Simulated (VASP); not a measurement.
# CaI2 (P4/mmm) in VASP: a series of runs, part 2 of 2

VASP 6.6.1. Earlier steps stand in the parts before.

### 3 Relaxation of cell and atoms, PBE+D3(BJ)

This run uses another cell than the first one, of 39.20 Å³/atom.

File INCAR:

```
PREC = Accurate
ENCUT = 600
EDIFF = 1E-6
ISMEAR = 0
SIGMA = 0.02
LREAL = False
LASPH = True
NELM = 100
ALGO = Normal
ISIF = 3
LWAVE = False
LCHARG = False
GGA = PE
IVDW = 12
IBRION = 2
NSW = 100
EDIFFG = -0.01
```

File KPOINTS:

```
regular mesh
0
Gamma
  8 8 4
```

File POSCAR:

```
CaI2
1.0
    3.8954729507      0.0000000000      0.0000000000
    0.0000000000      3.8954729507      0.0000000000
    0.0000000000      0.0000000000      7.7506889440
Ca I
1 2
Direct
    0.0000000000      0.0000000000      0.0000000000
    0.5000000000      0.5000000000      0.2392823647
    0.5000000000      0.5000000000      0.7607176353
```

Potentials or basis: VASP PAW PBE potentials, release 64 (Ca_sv, I).

Launch:

```bash
cat potpaw_PBE.64/Ca_sv/POTCAR potpaw_PBE.64/I/POTCAR > POTCAR
mpirun -np 1 vasp_std > vasp.out
```

Run time: 3.8 min. Hardware: 1 thread of Intel Xeon 6975P-C (Granite Rapids), shared host; peak memory 0.33 GiB.

Results (log left out):

* Free energy: -10.0832 eV
* Relaxed volume: 39.94 Å³/atom
* Relaxed cell: a = 3.901 Å, b = 3.901 Å, c = 7.875 Å, α = 90.00°, β = 90.00°, γ = 90.00°
* Space group after relaxing (to 0.1 Å): P4/mmm (No. 123)
* Energy gained by relaxing: 0.9 meV/atom
* Ionic steps: 8
* Pressure after relaxing: 0.0 GPa
* Band gap on the k mesh: 1.90 eV (least direct gap 2.26 eV)
* Dispersion energy per atom: -0.290 eV

The path:
```tsv
step	energy change (eV)	largest force (eV/Å)	pressure (GPa)	volume (Å³)
1	0.0000	0.0175	0.19	117.61
2	-0.0009	0.0552	0.03	118.41
3	-0.0010	0.0731	-0.05	118.79
4	-0.0015	0.0632	-0.03	118.97
5	-0.0025	0.0338	-0.01	119.49
6	-0.0026	0.0200	0.01	119.75
7	-0.0027	0.0095	-0.01	119.87
8	-0.0028	0.0016	0.02	119.83
```

Final structure:
```
Ca I
1.0
     3.90078    0.00000    0.00000
     0.00000    3.90078    0.00000
     0.00000    0.00000    7.87513
Ca I
1 2
Direct
  0.00000 0.00000 0.00000
  0.50000 0.50000 0.23587
  0.50000 0.50000 0.76413
```

Levels at points of the mesh, in eV from the valence-band top:
```tsv
k point	band 9	band 10	band 11	band 12	band 13	band 14	band 15	band 16
(0.00, 0.00, 0.00)	-0.85	-0.71	-0.71	-0.70	1.90	3.18	3.39	4.39
(0.50, 0.00, 0.00)	-2.90	-0.82	-0.57	-0.11	2.14	3.92	4.09	4.38
(0.50, 0.50, 0.00)	-2.84	-2.84	-2.71	0.00	2.59	4.64	4.65	4.65
(0.00, 0.00, 0.50)	-0.78	-0.78	-0.78	-0.78	1.90	3.27	4.39	4.39
(0.50, 0.00, 0.50)	-2.34	-1.42	-0.77	-0.19	2.39	3.91	3.94	4.45
(0.50, 0.50, 0.50)	-2.94	-2.94	-2.23	-0.82	2.72	4.31	4.36	4.36
```

Caveat: spin-orbit coupling is left out, which moves the levels of the heavy elements.

### 4 Single point, PBE+D3(BJ)

This run uses another cell than the first one, of 29.87 Å³/atom.

File INCAR:

```
SYSTEM = CaI2
ALGO     = Normal         ! electronic algorithm
EDIFF    = 1E-6           ! SCF threshold, eV
ENCUT    = 520            ! plane-wave cutoff, eV
GGA      = PE             ! functional
ISIF     = 2              ! what is computed and relaxed
ISMEAR   = 0              ! smearing method
IVDW     = 12             ! dispersion correction
LASPH    = .TRUE.         ! aspherical terms in the spheres
LCHARG   = .TRUE.         ! write CHGCAR
LELF     = .TRUE.         ! ELF
LREAL    = .FALSE.        ! projectors in reciprocal space
LVHAR    = .TRUE.       
LWAVE    = .FALSE.        ! write WAVECAR
NBANDS   = 19             ! bands
NELM     = 100            ! most SCF steps
PREC     = Accurate       ! precision mode
SIGMA    = 0.1            ! smearing width, eV
```

File KPOINTS:

```
k-points
0
G
  6 6 4
  0 0 0
```

File POSCAR:

```
CaI2
1.0
    3.5990417600      0.0000000000      0.0000000000
    0.0000000000      3.5990417600      0.0000000000
    0.0000000000      0.0000000000      6.9189284200
Ca I
1 2
Direct
    0.0000000000      0.0000000000      0.0000000000
    0.5000000000      0.5000000000      0.2528519000
    0.5000000000      0.5000000000      0.7471481000
```

Launch:

```bash
cat potpaw_PBE.64/Ca_sv/POTCAR potpaw_PBE.64/I/POTCAR > POTCAR
mpirun -np 1 vasp_std > vasp.out
```

Run time: 30 s. Hardware: 1 thread of Intel Xeon 6975P-C (Granite Rapids), shared host; peak memory 0.23 GiB.

The run converged. Its results:

| Property | Result |
| --- | --- |
| Free energy | -9.3177 eV |
| Pressure | 11.4 GPa |
| Largest force | 0.474 eV/Å |
| Band gap on the k mesh | 0.66 eV (least direct gap 1.26 eV) |
| Dispersion energy per atom | -0.388 eV |

Forces on the atoms (eV/Å):
```
Ca   0.000  0.000  0.000
I    0.000  0.000  0.474
I    0.000  0.000 -0.474
```

Stress tensor (GPa, compression positive):
```
10.69  0.00  0.00
 0.00 10.69  0.00
 0.00  0.00 12.81
```

Levels at points of the mesh, in eV from the valence-band top:
```
           k point  band 8  band 9  band 10  band 11  band 12  band 13  band 14  band 15  band 16  band 17
(0.00, 0.00, 0.00)   -1.67   -1.67    -1.45    -1.45    -1.04     0.66     2.14     3.66     4.15     5.01
(0.50, 0.00, 0.00)   -4.85   -4.58    -1.69    -0.96    -0.47     0.79     3.41     4.05     4.08     4.31
(0.50, 0.50, 0.00)   -4.76   -4.66    -4.48    -4.48     0.00     1.39     3.69     3.69     3.92     4.50
(0.00, 0.00, 0.50)   -3.68   -1.72    -1.72    -1.39    -1.39     0.68     2.81     4.15     4.57     4.76
(0.50, 0.00, 0.50)   -5.05   -3.26    -3.16    -1.50    -0.78     1.39     3.38     3.74     4.37     4.61
(0.50, 0.50, 0.50)   -4.80   -4.43    -4.43    -3.16    -2.36     1.78     2.96     3.50     3.50     5.13
```

Caveat: the cell stands under pressure; semilocal functionals underestimate gaps, and a narrow one can read as zero; spin-orbit coupling is left out, which moves the levels of the heavy elements. A k mesh can miss the band edges.

### 5 Single point, PBE+D3(BJ)

This run uses another cell than the first one, of 39.20 Å³/atom.

File INCAR:

```
PREC = Accurate ; ENCUT = 520
EDIFF = 1E-6 ; ISMEAR = 0
SIGMA = 0.1 ; LREAL = F
LASPH = T ; NELM = 100
ALGO = Normal ; ISIF = 2
LWAVE = F ; LCHARG = T
GGA = PE ; IVDW = 12
LELF = T ; LVHAR = T
NBANDS = 19
```

File KPOINTS:

```
Automatic mesh
0
Gamma
  6 6 4
```

File POSCAR:

```
CaI2
1.0
    3.8954729507      0.0000000000      0.0000000000
    0.0000000000      3.8954729507      0.0000000000
    0.0000000000      0.0000000000      7.7506889440
Ca I
1 2
Direct
    0.0000000000      0.0000000000      0.0000000000
    0.5000000000      0.5000000000      0.2392823647
    0.5000000000      0.5000000000      0.7607176353
```

Launch:

```bash
cat potpaw_PBE.64/Ca_sv/POTCAR potpaw_PBE.64/I/POTCAR > POTCAR
mpirun -np 1 vasp_std > vasp.out
```

It took 41 s on 1 thread of Intel Xeon 6975P-C (Granite Rapids), shared host; peak memory 0.26 GiB.

It converged, with:

| Property | Result |
| --- | --- |
| Free energy | -10.0775 eV |
| Pressure | 0.2 GPa |
| Largest force | 0.018 eV/Å |
| Band gap on the k mesh | 1.81 eV (least direct gap 2.22 eV) |
| Dispersion energy per atom | -0.295 eV |

Forces in eV/Å, atoms in the order of the input:
```
Ca   0.000  0.000  0.000
I    0.000  0.000 -0.018
I    0.000  0.000  0.018
```

Stress tensor (GPa, compression positive):
```
0.11 0.00 0.00
0.00 0.11 0.00
0.00 0.00 0.37
```

Levels at points of the mesh, in eV from the valence-band top:
```csv
k point,band 10,band 11,band 12,band 13,band 14,band 15
"(0.00, 0.00, 0.00)",-0.78,-0.78,-0.70,1.81,3.09,3.33
"(0.50, 0.00, 0.00)",-0.91,-0.58,-0.18,2.04,3.85,4.03
"(0.50, 0.50, 0.00)",-2.92,-2.85,0.00,2.50,4.56,4.60
"(0.00, 0.00, 0.50)",-0.87,-0.85,-0.85,1.82,3.20,4.32
"(0.50, 0.00, 0.50)",-1.57,-0.85,-0.27,2.32,3.84,3.87
"(0.50, 0.50, 0.50)",-3.04,-2.28,-0.98,2.64,4.20,4.26
```

Caveat: spin-orbit coupling is left out, which moves the levels of the heavy elements.

### 6 Relaxation of cell and atoms, PBE+D3(BJ)

This run uses another cell than the first one, of 29.87 Å³/atom.

File INCAR:

```
SYSTEM = CaI2
PREC = Accurate ; ENCUT = 600
EDIFF = 1E-6 ; ISMEAR = 0
SIGMA = 0.1 ; LREAL = .FALSE.
LASPH = .TRUE. ; NELM = 100
ALGO = Normal ; ISIF = 3
LWAVE = .FALSE. ; LCHARG = .FALSE.
GGA = PE ; IVDW = 12
IBRION = 2 ; NSW = 90
EDIFFG = -0.04
```

File KPOINTS:

```
regular mesh
0
G
  6 6 4
  0 0 0
```

File POSCAR:

```
CaI2
1.0
    3.5990417600      0.0000000000      0.0000000000
    0.0000000000      3.5990417600      0.0000000000
    0.0000000000      0.0000000000      6.9189284200
Ca I
1 2
Direct
    0.0000000000      0.0000000000      0.0000000000
    0.5000000000      0.5000000000      0.2528519000
    0.5000000000      0.5000000000      0.7471481000
```

Potentials or basis: VASP PAW PBE potentials, release 64 (Ca_sv, I).

Launch:

```bash
cat potpaw_PBE.64/Ca_sv/POTCAR potpaw_PBE.64/I/POTCAR > POTCAR
mpirun -np 1 vasp_std > vasp.out
```

It took 4.4 min on 1 thread of Intel Xeon 6975P-C (Granite Rapids), shared host; peak memory 0.26 GiB.

The run converged. Its results:

| Item | Value |
| --- | --- |
| Free energy | -10.0778 eV |
| Relaxed volume | 39.83 Å³/atom |
| Relaxed cell | a = 3.900 Å, b = 3.900 Å, c = 7.856 Å, α = 90.00°, β = 90.00°, γ = 90.00° |
| Space group after relaxing (to 0.1 Å) | P4/mmm (No. 123) |
| Energy gained by relaxing | 253.2 meV/atom |
| Ionic steps | 11 |
| Pressure after relaxing | 0.0 GPa |
| Largest force after relaxing | 0.019 eV/Å |
| Band gap on the k mesh | 1.89 eV (least direct gap 2.24 eV) |
| Dispersion energy per atom | -0.290 eV |

Forces in eV/Å, atoms in the order of the input:
```
Ca   0.000  0.000  0.000
I    0.000  0.000 -0.019
I    0.000  0.000  0.019
```

Step by step:
```tsv
step	energy change (eV)	largest force (eV/Å)	pressure (GPa)	volume (Å³)
1	0.0000	0.4739	11.40	89.62
2	-0.6445	0.7667	-1.43	120.12
3	-0.6832	0.5711	0.26	112.46
4	-0.6834	0.5856	0.13	112.95
5	-0.7113	0.4287	0.09	114.04
6	-0.7382	0.0494	0.07	116.62
7	-0.7550	0.0424	0.03	117.90
8	-0.7588	0.0539	0.06	119.24
9	-0.7591	0.0496	0.05	118.99
10	-0.7591	0.0490	0.05	118.95
11	-0.7597	0.0192	0.02	119.48
```

Final structure:
```xyz
3
Lattice="3.9000 0.0000 0.0000 0.0000 3.9000 0.0000 0.0000 0.0000 7.8556" Properties=species:S:1:pos:R:3 pbc="T T T"
Ca    3.9000    0.0000    7.8556
I     1.9500    1.9500    1.8597
I     1.9500    1.9500    5.9959
```

Levels at points of the mesh, in eV from the valence-band top:
| k point | band 8 | band 9 | band 10 | band 11 | band 12 | band 13 | band 14 | band 15 | band 16 |
| --- | --- | --- | --- | --- | --- | --- | --- | --- | --- |
| (0.00, 0.00, 0.00) | -0.86 | -0.86 | -0.72 | -0.72 | -0.70 | 1.89 | 3.17 | 3.38 | 4.38 |
| (0.50, 0.00, 0.00) | -3.00 | -2.91 | -0.83 | -0.57 | -0.12 | 2.13 | 3.91 | 4.08 | 4.37 |
| (0.50, 0.50, 0.00) | -3.08 | -2.85 | -2.85 | -2.73 | 0.00 | 2.58 | 4.62 | 4.64 | 4.70 |
| (0.00, 0.00, 0.50) | -1.77 | -0.79 | -0.79 | -0.79 | -0.79 | 1.89 | 3.26 | 4.38 | 4.38 |
| (0.50, 0.00, 0.50) | -3.15 | -2.33 | -1.45 | -0.78 | -0.19 | 2.38 | 3.90 | 3.93 | 4.44 |
| (0.50, 0.50, 0.50) | -2.98 | -2.95 | -2.95 | -2.23 | -0.85 | 2.71 | 4.29 | 4.34 | 4.34 |

Caveat: the volume moved by over 15 % at a fixed basis, so the end points are rough; spin-orbit coupling is left out, which moves the levels of the heavy elements.

### 7 The runs side by side

```tsv
task	cell	k mesh	cutoff (eV)	smearing	gap on the mesh (eV)	pressure (GPa)	relaxed volume (Å³/atom)	largest force (eV/Å)
single point	a = 3.899, b = 3.899, c = 7.884 Å, 3 atoms, atomic positions A	8 × 8 × 4	520	gaussian 0.02 eV	1.90	0.0	-	0.01
relaxation of cell and atoms	relaxed from a = 3.895, b = 3.895, c = 7.751 Å, 3 atoms, atomic positions B	8 × 8 × 4	600	gaussian 0.02 eV	1.90	0.0	39.94	-
single point	a = 3.599, b = 3.599, c = 6.919 Å, 3 atoms, atomic positions C	6 × 6 × 4	520	gaussian 0.1 eV	0.66	11.4	-	0.47
single point	a = 3.895, b = 3.895, c = 7.751 Å, 3 atoms, atomic positions B	6 × 6 × 4	520	gaussian 0.1 eV	1.81	0.2	-	0.02
relaxation of cell and atoms	relaxed from a = 3.599, b = 3.599, c = 6.919 Å, 3 atoms, atomic positions C	6 × 6 × 4	600	gaussian 0.1 eV	1.89	0.0	39.83	0.02
```

Alike in all rows: level PBE+D3(BJ); potentials or basis VASP PAW PBE potentials, release 64 (Ca_sv, I); no spin polarisation.

Caveats: spin-orbit coupling is left out, which moves the levels of the heavy elements; the cell stands under pressure (at least some runs); semilocal functionals underestimate gaps, and a narrow one can read as zero (at least some runs); the volume moved by over 15 % at a fixed basis, so the end points are rough (at least some runs).

Total energies depend on the potentials used, so only differences within one code and one set of settings carry meaning.
